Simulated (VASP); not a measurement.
# Ba2YCu3O6 (P4/mmm) in VASP: settings compared, part 3 of 3

VASP 6.6.1. Earlier steps stand in the parts before.

**5. Relaxation of cell and atoms, LDA**

This run uses another cell than the first one, of 13.99 Å³/atom, 0.948 times its volume.

Input file INCAR:

```
PREC     = Accurate       # precision mode
ENCUT    = 600            # plane-wave cutoff, eV
EDIFF    = 1E-7           # SCF threshold, eV
ISMEAR   = 1              # smearing method
SIGMA    = 0.1            # smearing width, eV
LREAL    = F              # projectors in reciprocal space
LASPH    = T              # aspherical terms in the spheres
NELM     = 80             # most SCF steps
ALGO     = Normal         # electronic algorithm
ISIF     = 3              # what is computed and relaxed
LWAVE    = F              # write WAVECAR
LCHARG   = F              # write CHGCAR
GGA      = CA             # functional
IBRION   = 2              # ionic algorithm
NSW      = 90             # ionic steps
EDIFFG   = -0.005         # ionic threshold
KPAR     = 4
```

Input file KPOINTS:

```
regular mesh
0
Gamma
  10 10 4
```

Input file POSCAR:

```
Ba2YCu3O6                               
1.0
    3.7929264638      0.0000000000      0.0000000000
    0.0000000000      3.7929264638      0.0000000000
    0.0000000000     -0.0000000000     11.6717199352
  Ba              Y               Cu              O             
     2     1     3     6
Direct
     0.5000000000000000    0.5000000000000000    0.1950314679694446
     0.5000000000000000    0.5000000000000000    0.8049685320305553
     0.5000000000000000    0.5000000000000000    0.5000000000000000
     0.0000000000000000    0.0000000000000000    0.0000000000000000
     0.0000000000000000    0.0000000000000000    0.3635567084041119
     0.0000000000000000    0.0000000000000000    0.6364432915958885
     0.5000000000000000    0.0000000000000000    0.3787509825197138
     0.0000000000000000    0.5000000000000000    0.3787509825197138
     0.5000000000000000    0.0000000000000000    0.6212490174802863
     1.0000000000000000    0.5000000000000000    0.6212490174802863
     0.0000000000000000    0.0000000000000000    0.1519355459235871
     0.0000000000000000    0.0000000000000000    0.8480644540764127
```

Potentials or basis: VASP PAW LDA potentials, release 64 (Ba_sv, Y_sv, Cu, O).

Launch:

```console
$ cat potpaw_LDA.64/Ba_sv/POTCAR potpaw_LDA.64/Y_sv/POTCAR potpaw_LDA.64/Cu/POTCAR potpaw_LDA.64/O/POTCAR > POTCAR
$ mpirun -np 4 vasp_std > vasp.out
```

OUTCAR:

```text
PREC = Accurate
   ENCUT = 600
   EDIFF = 1E-7
   ISMEAR = 1
   LREAL = F
   LASPH = T
   NELM = 80
   ISIF = 3
   GGA = CA
   IBRION = 2
   NSW = 90
   EDIFFG = -0.005

 ion  position               nearest neighbor table
   1  0.500  0.500  0.195-  11 2.73  11 2.73  11 2.73  11 2.73   8 2.86   8 2.86   7 2.86   7 2.86
                             5 3.33   5 3.33   5 3.33   5 3.33   4 3.52   4 3.52   4 3.52   4 3.52
   2  0.500  0.500  0.805-  12 2.73  12 2.73  12 2.73  12 2.73  10 2.86  10 2.86   9 2.86   9 2.86
                             6 3.33   6 3.33   6 3.33   6 3.33   4 3.52   4 3.52   4 3.52   4 3.52
   3  0.500  0.500  0.500-   7 2.37   8 2.37   9 2.37  10 2.37   7 2.37   9 2.37   8 2.37  10 2.37
                             5 3.12   6 3.12   5 3.12   6 3.12   5 3.12   6 3.12   5 3.12   6 3.12
   4  0.000  0.000  0.000-  11 1.77  12 1.77   1 3.52   2 3.52   1 3.52   2 3.52   1 3.52   2 3.52
                             1 3.52   2 3.52
   5  0.000  0.000  0.364-   7 1.90   8 1.90   8 1.90   7 1.90   3 3.12   3 3.12   3 3.12   3 3.12
                             1 3.33   1 3.33   1 3.33   1 3.33
   6  0.000  0.000  0.636-   9 1.90  10 1.90  10 1.90   9 1.90   3 3.12   3 3.12   3 3.12   3 3.12
                             2 3.33   2 3.33   2 3.33   2 3.33
   7  0.500  0.000  0.379-   5 1.90   5 1.90   3 2.37   3 2.37   1 2.86   1 2.86
   8  0.000  0.500  0.379-   5 1.90   5 1.90   3 2.37   3 2.37   1 2.86   1 2.86
   9  0.500  0.000  0.621-   6 1.90   6 1.90   3 2.37   3 2.37   2 2.86   2 2.86
  10  0.000  0.500  0.621-   6 1.90   6 1.90   3 2.37   3 2.37   2 2.86   2 2.86
  11  0.000  0.000  0.152-   4 1.77   1 2.73   1 2.73   1 2.73   1 2.73
  12  0.000  0.000  0.848-   4 1.77   2 2.73   2 2.73   2 2.73   2 2.73

  LATTYP: Found a simple tetragonal cell.
 ALAT       =     3.7929264638
 C/A-ratio  =     3.0772333834

  Lattice vectors:

 A1 = (   3.7929264638,   0.0000000000,   0.0000000000)
 A2 = (   0.0000000000,   3.7929264638,   0.0000000000)
 A3 = (   0.0000000000,   0.0000000000,  11.6717199352)

Analysis of symmetry for initial positions (statically):
=====================================================================
 Subroutine PRICEL returns:
 Original cell was already a primitive cell.

 Routine SETGRP: Setting up the symmetry group for a
 simple tetragonal supercell.

[... 188 lines left out ...]
  free energy    TOTEN  =       -83.74391687 eV

  energy without entropy =      -83.74346302  energy(sigma->0) =      -83.74376559

------------------------ aborting loop because EDIFF is reached ----------------------------------------

  FORCE on cell =-STRESS in cart. coord.  units (eV):
  Direction    XX          YY          ZZ          XY          YZ          ZX
  --------------------------------------------------------------------------------------
  -------------------------------------------------------------------------------------
  Total        0.1362593      0.1362593      0.1502869      0.0000000      0.0000000      0.0000000
  in kB        1.3001487      1.3001487      1.4339964      0.0000000      0.0000000      0.0000000
  external PRESSURE =       1.3447646 kB  Pullay stress =       0.0000000 kB
[... 119 lines left out ...]
  FREE ENERGIE OF THE ION-ELECTRON SYSTEM (eV)
  ---------------------------------------------------
  free  energy   TOTEN  =       -83.7439900724 eV

  energy  without entropy=      -83.7435338847  energy(sigma->0) =      -83.74383801

[... ionic steps 4 to 11 ...]

--------------------------------------- Ionic step       12  -------------------------------------------

 number of electron     100.0000007 magnetization

------------------------ aborting loop because EDIFF is reached ----------------------------------------
[... 87 lines left out ...]
--------------------------------------- Ionic step       14  -------------------------------------------

 number of electron     100.0000006 magnetization

 Free energy of the ion-electron system (eV)
  ---------------------------------------------------
  ext. energy  EPLUGINS =         0.00000000
  ---------------------------------------------------
  free energy    TOTEN  =       -83.74407442 eV

  energy without entropy =      -83.74349276  energy(sigma->0) =      -83.74388053

 E-fermi :   3.7628     XC(G=0): -11.3038

 val. band max:        3.7555141582   @ k =   0.4000   0.1000   0.0000
 cond. band min:       3.7678981986   @ k =   0.5000   0.5000   0.5000
 fundamental gap:      0.0123840404
 Fermi energy:         3.7627624011

 k-point     1 :       0.0000    0.0000    0.0000
  band No.  band energies     occupation
      1     -37.1054      2.00000
      2     -22.3516      2.00000
      3     -22.3464      2.00000
      4     -17.9861      2.00000
      5     -17.2668      2.00000
      6     -17.2668      2.00000
[... 1501 lines left out ...]
     59       9.5514      0.00000
     60       9.7736      0.00000

 [... further k-points ...]

------------------------ aborting loop because EDIFF is reached ----------------------------------------

  FORCE on cell =-STRESS in cart. coord.  units (eV):
  Direction    XX          YY          ZZ          XY          YZ          ZX
  --------------------------------------------------------------------------------------
  -------------------------------------------------------------------------------------
  Total       -0.0504157     -0.0504157     -0.0208185      0.0000000     -0.0000000      0.0000000
  in kB       -0.4801025     -0.4801025     -0.1982519      0.0000000     -0.0000000      0.0000000
  external PRESSURE =      -0.3861523 kB  Pullay stress =       0.0000000 kB
[... 27 lines left out ...]
  FREE ENERGIE OF THE ION-ELECTRON SYSTEM (eV)
  ---------------------------------------------------
  free  energy   TOTEN  =       -83.7440744193 eV

  energy  without entropy=      -83.7434927575  energy(sigma->0) =      -83.74388053

 reached required accuracy - stopping structural energy minimisation
```

CONTCAR:

```text
Ba2YCu3O6
   1.00000000000000
     3.7941157413155091   -0.0000000000000000    0.0000000000000000
     0.0000000000000000    3.7941157413155091   -0.0000000000000000
     0.0000000000000000   -0.0000000000000000   11.6874834926657858
  Ba              Y               Cu              O
     2     1     3     6
Direct
     0.5000000000000000    0.5000000000000000    0.1952563363064907
     0.5000000000000000    0.5000000000000000    0.8047436636935094
     0.5000000000000000    0.5000000000000000    0.5000000000000000
     0.0000000000000000    1.0000000000000000    0.0000000000000000
     0.0000000000000000    0.0000000000000000    0.3639080514937519
     0.0000000000000000    1.0000000000000000    0.6360919485062481
     0.5000000000000000    0.0000000000000000    0.3789106985717720
     0.0000000000000000    0.5000000000000000    0.3789106985717720
     0.5000000000000000    1.0000000000000000    0.6210893014282283
     0.0000000000000000    0.5000000000000000    0.6210893014282283
     0.0000000000000000    0.0000000000000000    0.1517651345464942
     1.0000000000000000    0.0000000000000000    0.8482348654535057

  0.00000000E+00  0.00000000E+00  0.00000000E+00
  0.00000000E+00  0.00000000E+00  0.00000000E+00
  0.00000000E+00  0.00000000E+00  0.00000000E+00
  0.00000000E+00  0.00000000E+00  0.00000000E+00
  0.00000000E+00  0.00000000E+00  0.00000000E+00
  0.00000000E+00  0.00000000E+00  0.00000000E+00
  0.00000000E+00  0.00000000E+00  0.00000000E+00
  0.00000000E+00  0.00000000E+00  0.00000000E+00
  0.00000000E+00  0.00000000E+00  0.00000000E+00
  0.00000000E+00  0.00000000E+00  0.00000000E+00
  0.00000000E+00  0.00000000E+00  0.00000000E+00
  0.00000000E+00  0.00000000E+00  0.00000000E+00
```

It took 34 min on 4 MPI ranks of Intel Xeon Platinum 8488C (Sapphire Rapids), shared host; peak memory 0.76 GiB.

Results:

```
Free energy                            : -83.7441 eV
Relaxed volume                         : 14.02 Å³/atom
Relaxed cell                           : a = 3.794 Å, b = 3.794 Å, c = 11.687 Å, α = 90.00°, β = 90.00°, γ = 90.00°
Space group after relaxing (to 0.05 Å) : P4/mmm (No. 123)
Energy gained by relaxing              : 0.0 meV/atom
Ionic steps                            : 14
Pressure after relaxing                : 0.0 GPa
Band gap on the k mesh                 : none (metal or under the smearing width)
```

Forces on the atoms (eV/Å):
```
Ba   0.000  0.000  0.001
Ba   0.000  0.000 -0.001
Y    0.000  0.000  0.000
Cu   0.000  0.000  0.000
Cu   0.000  0.000  0.003
Cu   0.000  0.000 -0.003
O    0.000  0.000 -0.003
O    0.000  0.000 -0.003
O    0.000  0.000  0.003
O    0.000  0.000  0.003
O    0.000  0.000 -0.002
O    0.000  0.000  0.002
```

Step by step:
| step | energy change (eV) | largest force (eV/Å) | pressure (GPa) | volume (Å³) |
| --- | --- | --- | --- | --- |
| 1 | 0.0000 | 0.0062 | 0.13 | 167.91 |
| 2 | 0.0000 | 0.0169 | -0.11 | 168.20 |
| 3 | -0.0001 | 0.0114 | -0.01 | 168.09 |
| 4 | -0.0001 | 0.0111 | 0.00 | 168.08 |
| 5 | -0.0001 | 0.0063 | -0.01 | 168.10 |
| 6 | -0.0001 | 0.0104 | -0.02 | 168.14 |
| 7 | -0.0001 | 0.0080 | 0.02 | 168.12 |
| 8 | -0.0001 | 0.0066 | 0.03 | 168.11 |
| 9 | -0.0001 | 0.0059 | 0.02 | 168.14 |
| 10 | -0.0001 | 0.0056 | 0.01 | 168.15 |
| 11 | -0.0001 | 0.0096 | -0.01 | 168.18 |
| 12 | -0.0001 | 0.0058 | 0.00 | 168.16 |
| 13 | -0.0002 | 0.0050 | 0.01 | 168.18 |
| 14 | -0.0002 | 0.0029 | -0.04 | 168.24 |

Final structure:
```cif
data_structure
_symmetry_space_group_name_H-M 'P 1'
_symmetry_Int_Tables_number 1
_cell_length_a 3.7941
_cell_length_b 3.7941
_cell_length_c 11.6875
_cell_angle_alpha 90.000
_cell_angle_beta 90.000
_cell_angle_gamma 90.000
_cell_volume 168.24
loop_
_atom_site_label
_atom_site_type_symbol
_atom_site_fract_x
_atom_site_fract_y
_atom_site_fract_z
_atom_site_occupancy
Ba1 Ba 0.50000 0.50000 0.19526 1
Ba2 Ba 0.50000 0.50000 0.80474 1
Y1 Y 0.50000 0.50000 0.50000 1
Cu1 Cu 0.00000 0.00000 0.00000 1
Cu2 Cu 0.00000 0.00000 0.36391 1
Cu3 Cu 0.00000 0.00000 0.63609 1
O1 O 0.50000 0.00000 0.37891 1
O2 O 0.00000 0.50000 0.37891 1
O3 O 0.50000 0.00000 0.62109 1
O4 O 0.00000 0.50000 0.62109 1
O5 O 0.00000 0.00000 0.15177 1
O6 O 0.00000 0.00000 0.84823 1
```

Caveat: the run has no spin polarisation; semilocal functionals often make such compounds metallic where correlation or magnetic order opens a gap, which also shifts bond lengths.
